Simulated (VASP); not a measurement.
# NbN with PBEsol: from relaxation to properties, part 5 of 6

What structure does NbN take at this level, and what are its properties? The start is a cell from a database of measured crystal structures.

VASP 6.6.1; PBEsol; plane waves and PAW (Nb_sv, N).

Still holding for the runs below: The k-mesh is coarse for a metal.

So far. Step 10 (Volume scan with PBEsol, volume scale 0.98): The run ends at a pressure of 7.12 GPa.

## Step 11: Volume scan with PBEsol, volume scale 1

The input, INCAR:

```
SYSTEM = NbN
PREC = Accurate
ENCUT = 520
EDIFF = 1E-06
NELM = 100
ISMEAR = 0
SIGMA = 0.05
LREAL = .FALSE.
ALGO = Normal
GGA = PS
NBANDS = 24
LASPH = .TRUE.
LORBIT = 11
LWAVE = .FALSE.
LCHARG = .FALSE.
KPAR = 4
ISIF = 2
```

The input, POSCAR:

```
NbN
1.0
    2.9565991295      0.0000000000      0.0000000000
   -1.4782995648      2.5604899549      0.0000000000
    0.0000000000      0.0000000000      5.5102048565
Nb N
2 2
Direct
    0.3333333333      0.6666666667      0.2500000000
    0.6666666667      0.3333333333      0.7500000000
    0.0000000000      0.0000000000      0.0000000000
    0.0000000000      0.0000000000      0.5000000000
```

The input, KPOINTS:

```
Automatic mesh
0
Gamma
9 9 4
0 0 0
```

The projector-augmented-wave data sets are Nb_sv and N (PBE family, release 64).

Command:

```bash
$ mpirun -np 4 vasp_std
```

The program printed:

```text
[... set-up lines as in an earlier step ...]
 entering main loop
       N       E                     dE             d eps       ncg     rms          rms(c)
DAV:   1     0.404459099011E+03    0.40446E+03   -0.20442E+04  1728   0.161E+03
DAV:   2    -0.142027386126E+02   -0.41866E+03   -0.40911E+03  2000   0.609E+02
DAV:   3    -0.485692733336E+02   -0.34367E+02   -0.33950E+02  3096   0.135E+02
DAV:   4    -0.503451692584E+02   -0.17759E+01   -0.17727E+01  2592   0.263E+01
[...]
DAV:  12    -0.444204710448E+02    0.20451E-05   -0.32264E-05  2808   0.552E-02    0.276E-02
DAV:  13    -0.444204706294E+02    0.41538E-06   -0.14133E-05  2720   0.429E-02    0.614E-03
DAV:  14    -0.444204703209E+02    0.30856E-06   -0.34797E-06  1848   0.219E-02
   1 F= -.44420470E+02 E0= -.44419947E+02  d E =-.104614E-02
```

The job ended after 10 s (4 MPI ranks of Intel Xeon Platinum 8488C (Sapphire Rapids), shared host; peak memory 0.67 GiB).

From OUTCAR (step 11):

```text
  Total       -0.0191948     -0.0191948     -0.0453981      0.0000000      0.0000000      0.0000000
  in kB       -0.7372434     -0.7372434     -1.7436745      0.0000000      0.0000000      0.0000000
  external PRESSURE =      -1.0727204 kB  Pullay stress =       0.0000000 kB

 POSITION                                       TOTAL-FORCE (eV/Angst)
 -----------------------------------------------------------------------------------
     -0.00000      1.70699      1.37755        -0.000000      0.000000      0.000000
      1.47830      0.85350      4.13265         0.000000     -0.000000      0.000000
      0.00000      0.00000      0.00000        -0.000000     -0.000000      0.000000
      0.00000      0.00000      2.75510        -0.000000     -0.000000      0.000000
 -----------------------------------------------------------------------------------
    total drift:                               -0.000000      0.000000     -0.000000

  FREE ENERGIE OF THE ION-ELECTRON SYSTEM (eV)
  ---------------------------------------------------
  free  energy   TOTEN  =       -44.4204703209 eV

  energy  without entropy=      -44.4194241822  energy(sigma->0) =      -44.41994725

[... 2 parts as in an earlier step ...]

[... 1 further part left out ...]
[key lines of the parts left out:]
E-fermi :  13.7587
```

The pressure falls from 7.12 to -0.11 GPa, so it vanishes between these two volumes.

## Step 12: Volume scan with PBEsol, volume scale 1.02

INCAR is that of step 11.

The input, POSCAR:

```
NbN
1.0
    2.9761798268      0.0000000000      0.0000000000
   -1.4880899135      2.5774473362      0.0000000000
    0.0000000000      0.0000000000      5.5466973429
Nb N
2 2
Direct
    0.3333333333      0.6666666667      0.2500000000
    0.6666666667      0.3333333333      0.7500000000
    0.0000000000      0.0000000000      0.0000000000
    0.0000000000      0.0000000000      0.5000000000
```

KPOINTS is that of step 11.

Command:

```bash
$ mpirun -np 4 vasp_std
```

The program printed:

```text
[... set-up lines as in an earlier step ...]
 entering main loop
       N       E                     dE             d eps       ncg     rms          rms(c)
DAV:   1     0.397768224874E+03    0.39777E+03   -0.20295E+04  1728   0.160E+03
DAV:   2    -0.154388154289E+02   -0.41321E+03   -0.40255E+03  2040   0.602E+02
DAV:   3    -0.486805587587E+02   -0.33242E+02   -0.32577E+02  3176   0.133E+02
DAV:   4    -0.503809489185E+02   -0.17004E+01   -0.16974E+01  2560   0.257E+01
[...]
DAV:  11    -0.444037443348E+02    0.42160E-04   -0.79926E-04  2496   0.296E-01    0.493E-02
DAV:  12    -0.444037407882E+02    0.35466E-05   -0.29436E-05  2688   0.531E-02    0.217E-02
DAV:  13    -0.444037402836E+02    0.50461E-06   -0.30724E-06  1840   0.235E-02
   1 F= -.44403740E+02 E0= -.44403203E+02  d E =-.107510E-02
```

Elapsed: 9.8 s, on 4 MPI ranks; peak memory 0.66 GiB.

Parts of OUTCAR (step 12):

```text
  Total       -1.7274971     -1.7274971     -1.7711070      0.0000000      0.0000000      0.0000000
  in kB      -65.0495773    -65.0495773    -66.6917246      0.0000000      0.0000000      0.0000000
  external PRESSURE =     -65.5969597 kB  Pullay stress =       0.0000000 kB

 POSITION                                       TOTAL-FORCE (eV/Angst)
 -----------------------------------------------------------------------------------
     -0.00000      1.71830      1.38667         0.000000     -0.000000      0.000000
      1.48809      0.85915      4.16002        -0.000000      0.000000      0.000000
      0.00000      0.00000      0.00000         0.000000      0.000000      0.000000
      0.00000      0.00000      2.77335         0.000000      0.000000      0.000000
 -----------------------------------------------------------------------------------
    total drift:                               -0.000000      0.000000     -0.000000

  FREE ENERGIE OF THE ION-ELECTRON SYSTEM (eV)
  ---------------------------------------------------
  free  energy   TOTEN  =       -44.4037402836 eV

  energy  without entropy=      -44.4026651845  energy(sigma->0) =      -44.40320273

[... 1 part as in an earlier step ...]

[... 2 further parts left out ...]
[key lines of the parts left out:]
E-fermi :  13.4272
```

The pressure falls from -0.11 to -6.56 GPa.

The run ends at a pressure of -6.56 GPa.

## Step 13: Volume scan with PBEsol, volume scale 1.04

INCAR is that of step 12.

The input, POSCAR:

```
NbN
1.0
    2.9955062114      0.0000000000      0.0000000000
   -1.4977531057      2.5941844762      0.0000000000
    0.0000000000      0.0000000000      5.5827158673
Nb N
2 2
Direct
    0.3333333333      0.6666666667      0.2500000000
    0.6666666667      0.3333333333      0.7500000000
    0.0000000000      0.0000000000      0.0000000000
    0.0000000000      0.0000000000      0.5000000000
```

KPOINTS is that of step 12.

Command:

```bash
$ mpirun -np 4 vasp_std
```

The program printed:

```text
[... set-up lines as in an earlier step ...]
 entering main loop
       N       E                     dE             d eps       ncg     rms          rms(c)
DAV:   1     0.406322147952E+03    0.40632E+03   -0.20274E+04  1736   0.160E+03
DAV:   2    -0.156414634731E+02   -0.42196E+03   -0.41085E+03  2072   0.608E+02
DAV:   3    -0.485497595262E+02   -0.32908E+02   -0.32504E+02  3096   0.134E+02
DAV:   4    -0.503735185126E+02   -0.18238E+01   -0.18212E+01  2640   0.265E+01
[...]
DAV:  11    -0.443549252721E+02    0.10227E-03   -0.87727E-04  2544   0.301E-01    0.456E-02
DAV:  12    -0.443549221248E+02    0.31474E-05   -0.26891E-05  2680   0.482E-02    0.229E-02
DAV:  13    -0.443549215744E+02    0.55035E-06   -0.27748E-06  1792   0.204E-02
   1 F= -.44354922E+02 E0= -.44354369E+02  d E =-.110442E-02
```

Elapsed: 9.6 s, on 4 MPI ranks; peak memory 0.67 GiB; 36 s of CPU time.

From OUTCAR (step 13):

```text
  Total       -3.3383310     -3.3383310     -3.3971534      0.0000000      0.0000000     -0.0000000
  in kB     -123.2887296   -123.2887296   -125.4611112      0.0000000      0.0000000     -0.0000000
  external PRESSURE =    -124.0128568 kB  Pullay stress =       0.0000000 kB

 POSITION                                       TOTAL-FORCE (eV/Angst)
 -----------------------------------------------------------------------------------
     -0.00000      1.72946      1.39568         0.000000     -0.000000      0.000000
      1.49775      0.86473      4.18704        -0.000000      0.000000      0.000000
      0.00000      0.00000      0.00000         0.000000     -0.000000      0.000000
      0.00000      0.00000      2.79136         0.000000     -0.000000      0.000000
 -----------------------------------------------------------------------------------
    total drift:                                0.000000     -0.000000      0.000000

  FREE ENERGIE OF THE ION-ELECTRON SYSTEM (eV)
  ---------------------------------------------------
  free  energy   TOTEN  =       -44.3549215744 eV

  energy  without entropy=      -44.3538171594  energy(sigma->0) =      -44.35436937

[... 1 part as in an earlier step ...]

[... 2 further parts left out ...]
[key lines of the parts left out:]
E-fermi :  13.1073
```

The pressure falls from -6.56 to -12.40 GPa.

The run ends at a pressure of -12.40 GPa.

## Step 14: Volume scan with PBEsol, volume scale 1.06

INCAR is that of step 13.

The input, POSCAR:

```
NbN
1.0
    3.0145863832      0.0000000000      0.0000000000
   -1.5072931917      2.6107083897      0.0000000000
    0.0000000000      0.0000000000      5.6182755259
Nb N
2 2
Direct
    0.3333333333      0.6666666667      0.2500000000
    0.6666666667      0.3333333333      0.7500000000
    0.0000000000      0.0000000000      0.0000000000
    0.0000000000      0.0000000000      0.5000000000
```

KPOINTS is that of step 13.

Command:

```bash
$ mpirun -np 4 vasp_std
```

The program printed:

```text
[... set-up lines as in an earlier step ...]
 entering main loop
       N       E                     dE             d eps       ncg     rms          rms(c)
DAV:   1     0.396259765600E+03    0.39626E+03   -0.20226E+04  1728   0.159E+03
DAV:   2    -0.146598142827E+02   -0.41092E+03   -0.40026E+03  2008   0.599E+02
DAV:   3    -0.484733308054E+02   -0.33814E+02   -0.32978E+02  3152   0.133E+02
DAV:   4    -0.503350727442E+02   -0.18617E+01   -0.18543E+01  2552   0.268E+01
[...]
DAV:  11    -0.442773072100E+02    0.10040E-03   -0.84808E-04  2576   0.285E-01    0.473E-02
DAV:  12    -0.442773032720E+02    0.39380E-05   -0.21093E-05  2744   0.440E-02    0.232E-02
DAV:  13    -0.442773025666E+02    0.70534E-06   -0.22797E-06  1792   0.202E-02
   1 F= -.44277303E+02 E0= -.44276735E+02  d E =-.113531E-02
```

The job ended after 8.8 s (4 MPI ranks; peak memory 0.68 GiB; 33 s of CPU time).

OUTCAR, selected parts (step 14):

```text
  Total       -4.8424112     -4.8424112     -4.9130772      0.0000000     -0.0000000      0.0000000
  in kB     -175.4620167   -175.4620167   -178.0225587      0.0000000     -0.0000000      0.0000000
  external PRESSURE =    -176.3155307 kB  Pullay stress =       0.0000000 kB

 POSITION                                       TOTAL-FORCE (eV/Angst)
 -----------------------------------------------------------------------------------
     -0.00000      1.74047      1.40457        -0.000000     -0.000000      0.000000
      1.50729      0.87024      4.21371         0.000000      0.000000      0.000000
      0.00000      0.00000      0.00000        -0.000000     -0.000000      0.000000
      0.00000      0.00000      2.80914        -0.000000     -0.000000      0.000000
 -----------------------------------------------------------------------------------
    total drift:                                0.000000     -0.000000      0.000000

  FREE ENERGIE OF THE ION-ELECTRON SYSTEM (eV)
  ---------------------------------------------------
  free  energy   TOTEN  =       -44.2773025666 eV

  energy  without entropy=      -44.2761672519  energy(sigma->0) =      -44.27673491

[... 1 part as in an earlier step ...]

[... 2 further parts left out ...]
[key lines of the parts left out:]
E-fermi :  12.7980
```

The pressure falls from -12.40 to -17.63 GPa.

The run ends at a pressure of -17.63 GPa.

## Step 15: Fit for PBEsol

This step: Birch-Murnaghan fit, PBEsol; plane waves and PAW (VASP 6.6.1).

Derived from the runs above.

Numbers from this step:

```yaml
pressure_derivative_of_the_bulk_modulus: 4.325
r_m_s_error_of_the_fit: 3.78e-6 eV/atom
minimum_inside_the_sampled_range: yes
bulk_modulus: 341.9 GPa
equilibrium_volume_of_the_fit: 10.43 Å³/atom
```

The energy above the fitted minimum by volume:

| volume (Å³/atom) | energy above the fitted minimum (eV/atom) |
| --- | --- |
| 9.803 | 0.0451 |
| 10.011 | 0.0194 |
| 10.220 | 0.00474 |
| 10.428 | -3.9e-6 |
| 10.637 | 0.00418 |
| 10.846 | 0.0164 |
| 11.054 | 0.0358 |

The fitted volume lies +0.03 % from the relaxed one.

## Step 16: Volume scan with PBEsol, volume scale 0.94 (run 2)

This step: PBEsol; plane waves and PAW (Nb_sv, N) (VASP 6.6.1).

INCAR is that of step 14.

The input, POSCAR:

```
NbN
1.0
    2.8962434363      0.0000000000      0.0000000000
   -1.4481217182      2.5082203913      0.0000000000
    0.0000000000      0.0000000000      5.3977201336
Nb N
2 2
Direct
    0.3333333333      0.6666666667      0.2500000000
    0.6666666667      0.3333333333      0.7500000000
    0.0000000000      0.0000000000      0.0000000000
    0.0000000000      0.0000000000      0.5000000000
```

KPOINTS is that of step 14.

Command:

```bash
$ mpirun -np 4 vasp_std
```

The program printed:

```text
[... set-up lines as in an earlier step ...]
 entering main loop
       N       E                     dE             d eps       ncg     rms          rms(c)
[... 13 cycles as in an earlier step ...]
   1 F= -.44239964E+02 E0= -.44239465E+02  d E =-.997974E-03
```

Run time: 10 s. Hardware: 4 MPI ranks; peak memory 0.65 GiB.

OUTCAR, selected parts (step 16):

```text
[... 6 parts as in an earlier step ...]

[... 1 further part left out ...]
[key lines of the parts left out:]
E-fermi :  14.8276
```

The pressure here is 24.08 GPa.

The run ends at a pressure of 24.08 GPa.

## Step 17: Volume scan with PBEsol, volume scale 0.96 (run 2)

INCAR is that of step 16.

The input, POSCAR:

```
NbN
1.0
    2.9166401889      0.0000000000      0.0000000000
   -1.4583200945      2.5258844972      0.0000000000
    0.0000000000      0.0000000000      5.4357334997
Nb N
2 2
Direct
    0.3333333333      0.6666666667      0.2500000000
    0.6666666667      0.3333333333      0.7500000000
    0.0000000000      0.0000000000      0.0000000000
    0.0000000000      0.0000000000      0.5000000000
```

KPOINTS is that of step 16.

Command:

```bash
$ mpirun -np 4 vasp_std
```

The program printed:

```text
[... set-up lines as in an earlier step ...]
 entering main loop
       N       E                     dE             d eps       ncg     rms          rms(c)
[... 13 cycles as in an earlier step ...]
   1 F= -.44342789E+02 E0= -.44342289E+02  d E =-.999624E-03
```

Elapsed: 7.2 s, on 4 MPI ranks; peak memory 0.66 GiB; 26 s of CPU time.

From OUTCAR (step 17):

```text
[... 6 parts as in an earlier step ...]

[... 1 further part left out ...]
[key lines of the parts left out:]
E-fermi :  14.4587
```

The pressure falls from 24.08 to 15.06 GPa.

The run ends at a pressure of 15.06 GPa.

## Step 18: Volume scan with PBEsol, volume scale 0.98 (run 2)

INCAR is that of step 17.

The input, POSCAR:

```
NbN
1.0
    2.9367555844      0.0000000000      0.0000000000
   -1.4683777923      2.5433049408      0.0000000000
    0.0000000000      0.0000000000      5.4732225016
Nb N
2 2
Direct
    0.3333333333      0.6666666667      0.2500000000
    0.6666666667      0.3333333333      0.7500000000
    0.0000000000      0.0000000000      0.0000000000
    0.0000000000      0.0000000000      0.5000000000
```

KPOINTS is that of step 17.

Command:

```bash
$ mpirun -np 4 vasp_std
```

The program printed:

```text
[... set-up lines as in an earlier step ...]
 entering main loop
       N       E                     dE             d eps       ncg     rms          rms(c)
[... 15 cycles as in an earlier step ...]
   1 F= -.44401488E+02 E0= -.44400978E+02  d E =-.102030E-02
```

Run time: 8 s. Hardware: 4 MPI ranks; peak memory 0.68 GiB; 30 s of CPU time.

Parts of OUTCAR (step 18):

```text
[... 6 parts as in an earlier step ...]

[... 1 further part left out ...]
[key lines of the parts left out:]
E-fermi :  14.1022
```

The pressure falls from 15.06 to 7.12 GPa.

The run ends at a pressure of 7.12 GPa.

## Step 19: Volume scan with PBEsol, volume scale 1 (run 2)

INCAR is that of step 18.

The input, POSCAR:

```
NbN
1.0
    2.9565991295      0.0000000000      0.0000000000
   -1.4782995648      2.5604899549      0.0000000000
    0.0000000000      0.0000000000      5.5102048565
Nb N
2 2
Direct
    0.3333333333      0.6666666667      0.2500000000
    0.6666666667      0.3333333333      0.7500000000
    0.0000000000      0.0000000000      0.0000000000
    0.0000000000      0.0000000000      0.5000000000
```

KPOINTS is that of step 18.

Command:

```bash
$ mpirun -np 4 vasp_std
```

The program printed:

```text
[... set-up lines as in an earlier step ...]
 entering main loop
       N       E                     dE             d eps       ncg     rms          rms(c)
[... 14 cycles as in an earlier step ...]
   1 F= -.44420470E+02 E0= -.44419947E+02  d E =-.104614E-02
```

Run time: 7.6 s. Hardware: 4 MPI ranks; peak memory 0.67 GiB; 28 s of CPU time.

Parts of OUTCAR (step 19):

```text
[... 6 parts as in an earlier step ...]

[... 1 further part left out ...]
[key lines of the parts left out:]
E-fermi :  13.7587
```

The pressure falls from 7.12 to -0.11 GPa, so it vanishes between these two volumes.

[end of part 5 of 6]

[Lines on the potential files, build, host, timing and source positions are cut from VASP's logs without a mark.]

[Logs are printed without paths, hosts, clocks, repeated set-up lines and the standing remarks that a program may print on its own settings, such as how far it seeks lower states.]

[Hosts, paths, dates, database ids (printed as entryN), source tags and the programs' standing remarks are cut or masked in the printed files.]

[A measured line is paired with the nearest computed mode of its activity, which favours agreement.]

[In band tables of VASP the shares of atoms and orbitals are scaled to a sum of 1 inside the atoms' spheres.]
